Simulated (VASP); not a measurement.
# Li2Ca (base) (Fd-3m) in VASP: a series of runs, part 2 of 2

VASP 6.6.1. Earlier steps stand in the parts before.

## (4) Single point, PBEsol

This run uses another cell than the first one, of 28.94 Å³/atom, 1.064 times its volume.

INCAR reads:

```
ALGO = Normal
EDIFF = 1E-6
ENCUT = 520
GGA = PS
ISIF = 2
ISMEAR = 0
LASPH = T
LCHARG = F
LREAL = F
LWAVE = F
NBANDS = 25
NELM = 100
PREC = Accurate
SIGMA = 0.1
```

KPOINTS reads:

```
k-points
0
Gamma
  4 4 4
```

POSCAR reads:

```
Li2Ca
1.0
    0.0000000000      4.4280000000      4.4280000000
    4.4280000000      0.0000000000      4.4280000000
    4.4280000000      4.4280000000      0.0000000000
Li Ca
4 2
Direct
    0.6250000000      0.6250000000      0.6250000000
    0.1250000000      0.6250000000      0.6250000000
    0.6250000000      0.6250000000      0.1250000000
    0.6250000000      0.1250000000      0.6250000000
    0.0000000000      0.0000000000      0.0000000000
    0.2500000000      0.2500000000      0.2500000000
```

Potentials or basis: VASP PAW PBE potentials, release 64 (Li_sv, Ca_sv).

Command:

```
cat potpaw_PBE.64/Li_sv/POTCAR potpaw_PBE.64/Ca_sv/POTCAR > POTCAR
mpirun -np 1 vasp_std > vasp.out
```

OUTCAR:

```text
EDIFF = 1E-6
   ENCUT = 520
   GGA = PS
   ISIF = 2
   ISMEAR = 0
   LASPH = T
   LREAL = F
   NELM = 100
   PREC = Accurate

 ion  position               nearest neighbor table
   1  0.625  0.625  0.625-
   2  0.125  0.625  0.625-
   3  0.625  0.625  0.125-
   4  0.625  0.125  0.625-
   5  0.000  0.000  0.000-
   6  0.250  0.250  0.250-

  LATTYP: Found a face centered cubic cell.
 ALAT       =     8.8560000000

  Lattice vectors:

 A1 = (   0.0000000000,   4.4280000000,   4.4280000000)
 A2 = (   4.4280000000,   0.0000000000,   4.4280000000)
 A3 = (   4.4280000000,   4.4280000000,   0.0000000000)

Analysis of symmetry for initial positions (statically):
=====================================================================
 Subroutine PRICEL returns:
 Original cell was already a primitive cell.

 Routine SETGRP: Setting up the symmetry group for a
 face centered cubic supercell.

 Subroutine GETGRP returns: Found 48 space group operations
 (whereof 24 operations were pure point group operations)
 out of a pool of 48 trial point group operations.

The static configuration has the point symmetry T_d .
 The point group associated with its full space group is O_h .

Analysis of symmetry for dynamics (positions and initial velocities):
=====================================================================
 Subroutine PRICEL returns:
 Original cell was already a primitive cell.

 Routine SETGRP: Setting up the symmetry group for a
 face centered cubic supercell.

 Subroutine GETGRP returns: Found 48 space group operations
 (whereof 24 operations were pure point group operations)
 out of a pool of 48 trial point group operations.

The dynamic configuration has the point symmetry T_d .
 The point group associated with its full space group is O_h .

 Subroutine INISYM returns: Found 48 space group operations
 (whereof 24 operations are pure point group operations),
 and found     1 'primitive' translations

----------------------------------------------------------------------------------------

                                     Primitive cell

  volume of cell :     173.6412

  direct lattice vectors                    reciprocal lattice vectors
     0.000000000  4.428000000  4.428000000    -0.112917796  0.112917796  0.112917796
     4.428000000  0.000000000  4.428000000     0.112917796 -0.112917796  0.112917796
     4.428000000  4.428000000  0.000000000     0.112917796  0.112917796 -0.112917796

  length of vectors
     6.262137654  6.262137654  6.262137654     0.195579359  0.195579359  0.195579359

  position of ions in fractional coordinates (direct lattice)
     0.625000000  0.625000000  0.625000000
     0.125000000  0.625000000  0.625000000
     0.625000000  0.625000000  0.125000000
     0.625000000  0.125000000  0.625000000
     0.000000000  0.000000000  0.000000000
     0.250000000  0.250000000  0.250000000

  ion indices of the primitive-cell ions
   primitive index   ion index
                 1           1
                 2           2
                 3           3
                 4           4
[... 25 lines left out ...]
 ===========================================

 Found      8 irreducible k-points:

 Following reciprocal coordinates:
            Coordinates               Weight
  0.000000  0.000000  0.000000      1.000000
  0.250000  0.000000  0.000000      8.000000
  0.500000  0.000000  0.000000      4.000000
  0.250000  0.250000  0.000000      6.000000
  0.500000  0.250000  0.000000     24.000000
 -0.250000  0.250000  0.000000     12.000000
  0.500000  0.500000  0.000000      3.000000
 -0.250000  0.500000  0.250000      6.000000
   k-points           NKPTS =      8   k-points in BZ     NKDIM =      8   number of bands    NBANDS=     25
   number of dos      NEDOS =    301   number of ions     NIONS =      6
   total plane-waves  NPLWV = 110592
   dimension x,y,z NGX =    48 NGY =   48 NGZ =   48
   dimension x,y,z NGXF=    96 NGYF=   96 NGZF=   96
   ions per type =               4   2
   NGX,Y,Z   is equivalent  to a cutoff of  12.74, 12.74, 12.74 a.u.
   NGXF,Y,Z  is equivalent  to a cutoff of  25.49, 25.49, 25.49 a.u.
 SYSTEM =  unknown system
   PREC   = accura    normal or accurate (medium, high low for compatibility)
   ISTART =      0    job   : 0-new  1-cont  2-samecut
   ICHARG =      2    charge: 1-file 2-atom 10-const
   ISPIN  =      1    spin polarized calculation?
   LNONCOLLINEAR =      F non collinear calculations
   LSORBIT =      F    spin-orbit coupling
   LASPH  =      T    aspherical Exc in radial PAW
   ENCUT  =  520.0 eV  38.22 Ry    6.18 a.u.  11.64 11.64 11.64*2*pi/ulx,y,z
   NELM   =    100;   NELMIN=  2; NELMDL= -5     # of ELM steps
   EDIFF  = 0.1E-05   stopping-criterion for ELM
   LREAL  =      F    real-space projection
   EDIFFG = 0.1E-04   stopping-criterion for IOM
   NSW    =      0    number of steps for IOM
   IBRION =     -1    ionic relax: 0-MD 1-quasi-New 2-CG
   NFREE  =      0    steps in history (QN), initial steepest desc. (CG)
   ISIF   =      2    stress and relaxation
   ISYM   =      2    0-nonsym 1-usesym 2-fastsym
   POTIM  = 0.5000    time-step for ionic-motion
   TEBEG  =    0.0;   TEEND  =   0.0 temperature during run
   PSTRESS=    0.0 pullay stress
   NELECT =      32.0000    total number of electrons
   NUPDOWN=      -1.0000    fix difference up-down
   EMIN   =  10.00;   EMAX   =-10.00  energy-range for DOS
   EFERMI =   0.00;   METHOD = LEGACY
   ISMEAR =     0;   SIGMA  =   0.10  broadening in eV -4-tet -1-fermi 0-gaus
   EFERMI_NEDOS =   21; number of points for ismear=-14 and -15
   IALGO  =     38    algorithm
   IMIX   =      4    mixing-type and parameters
     AMIX     =   0.40;   BMIX     =  1.00
     AMIX_MAG =   1.60;   BMIX_MAG =  1.00
  volume/ion in A,a.u.               =      28.94       195.30
  Fermi-wavevector in a.u.,A,eV,Ry     =   0.931624  1.760514 11.808806  0.867923
  Thomas-Fermi vector in A             =   2.058136
   LORBIT       =      0    0 simple, 1 ext, 2 COOP (PROOUT), +10 PAW based schemes
   GGA     = PS    functional components
   LHFCALC =     F    Hartree Fock is set to
   AEXX    =    0.0000 exact exchange contribution
   IVDW    =     0    specifies the selected vdW correction
   LEPSILON=     F    determine dielectric tensor
   LRPA    =     F    only Hartree local field effects (RPA)
 non-spin polarized calculation
 Gauss-broadening in eV      SIGMA  =   0.10
  energy-cutoff  :      520.00
  volume of cell :      173.64
 maximum number of plane-waves:      4720
 NGX is ok and might be reduce to    48
   NGX = 23   NGY = 23   NGZ = 23

 number of electron      32.0000034 magnetization

 Free energy of the ion-electron system (eV)
  ---------------------------------------------------
  ext. energy  EPLUGINS =         0.00000000
  ---------------------------------------------------
  free energy    TOTEN  =       -12.15607888 eV

  energy without entropy =      -12.13464214  energy(sigma->0) =      -12.14536051

 E-fermi :   1.0934     XC(G=0):  -7.2916

 val. band max:        1.0347505618   @ k =   0.2500   0.2500   0.0000
 cond. band min:       1.1937438963   @ k =  -0.2500   0.2500   0.0000
 fundamental gap:      0.1589933344
 Fermi energy:         1.0934434251

 k-point     1 :       0.0000    0.0000    0.0000
  band No.  band energies     occupation
      1     -44.8216      2.00000
      2     -44.8121      2.00000
      3     -44.8121      2.00000
      4     -44.8121      2.00000
      5     -40.8673      2.00000
      6     -40.8555      2.00000
[... 213 lines left out ...]
     24       3.6887      0.00000
     25       3.9446      0.00000

------------------------ aborting loop because EDIFF is reached ----------------------------------------

  FORCE on cell =-STRESS in cart. coord.  units (eV):
  Direction    XX          YY          ZZ          XY          YZ          ZX
  --------------------------------------------------------------------------------------
  -------------------------------------------------------------------------------------
  Total       -0.9094571     -0.9094571     -0.9094571      0.0000000     -0.0000000      0.0000000
  in kB       -8.3915069     -8.3915069     -8.3915069      0.0000000     -0.0000000      0.0000000
  external PRESSURE =      -8.3915069 kB  Pullay stress =       0.0000000 kB

 VOLUME and BASIS-vectors are now :
 -----------------------------------------------------------------------------
  energy-cutoff  :      520.00
  volume of cell :      173.64
      direct lattice vectors                 reciprocal lattice vectors
     0.000000000  4.428000000  4.428000000    -0.112917796  0.112917796  0.112917796
     4.428000000  0.000000000  4.428000000     0.112917796 -0.112917796  0.112917796
     4.428000000  4.428000000  0.000000000     0.112917796  0.112917796 -0.112917796

 POSITION                                       TOTAL-FORCE (eV/Angst)
 -----------------------------------------------------------------------------------
      5.53500      5.53500      5.53500        -0.000000     -0.000000      0.000000
      5.53500      3.32100      3.32100        -0.000000     -0.000000      0.000000
      3.32100      3.32100      5.53500        -0.000000     -0.000000      0.000000
      3.32100      5.53500      3.32100        -0.000000     -0.000000      0.000000
      0.00000      0.00000      0.00000         0.000000      0.000000      0.000000
      2.21400      2.21400      2.21400        -0.000000     -0.000000     -0.000000
 -----------------------------------------------------------------------------------
    total drift:                               -0.000000      0.000000      0.000000

  FREE ENERGIE OF THE ION-ELECTRON SYSTEM (eV)
  ---------------------------------------------------
  free  energy   TOTEN  =       -12.1560788762 eV

  energy  without entropy=      -12.1346421368  energy(sigma->0) =      -12.14536051
```

Run time: 21 s. Hardware: 1 thread of AMD EPYC 9R45 (Zen 5), shared host; peak memory 0.28 GiB.

Results:

- Free energy: -12.1561 eV
- Band gap on the k mesh: zero (band 16 reaches 1.34 eV, above the bottom of band 17 at 0.84 eV)

Caveat: the cutoff is under 1.25 times the usual one of these potentials, so pressure, stress and relaxed cells hold a basis-set (Pulay) error; the PAW data sets were made with another functional, which shifts forces and pressure a little.

## (5) Summary

| task | cell | k mesh | cutoff (eV) | gap on the mesh (eV) |
| --- | --- | --- | --- | --- |
| single point | a = 6.134 Å, angles 60.0°, 6 atoms | 8 × 8 × 8 | 520 | none |
| relaxation of cell and atoms | relaxed from a = 6.262 Å, angles 60.0°, 6 atoms | 8 × 8 × 8 | 600 | none |
| single point | a = 6.262 Å, angles 60.0°, 6 atoms | 4 × 4 × 4 | 520 | none |

Alike in all rows: level PBEsol; potentials or basis VASP PAW PBE potentials, release 64 (Li_sv, Ca_sv); no spin polarisation; smearing gaussian 0.1 eV.

Caveats: the cutoff is under 1.25 times the usual one of these potentials, so pressure, stress and relaxed cells hold a basis-set (Pulay) error; the PAW data sets were made with another functional, which shifts forces and pressure a little.

Absolute energies hang on the potentials; compare differences alone.
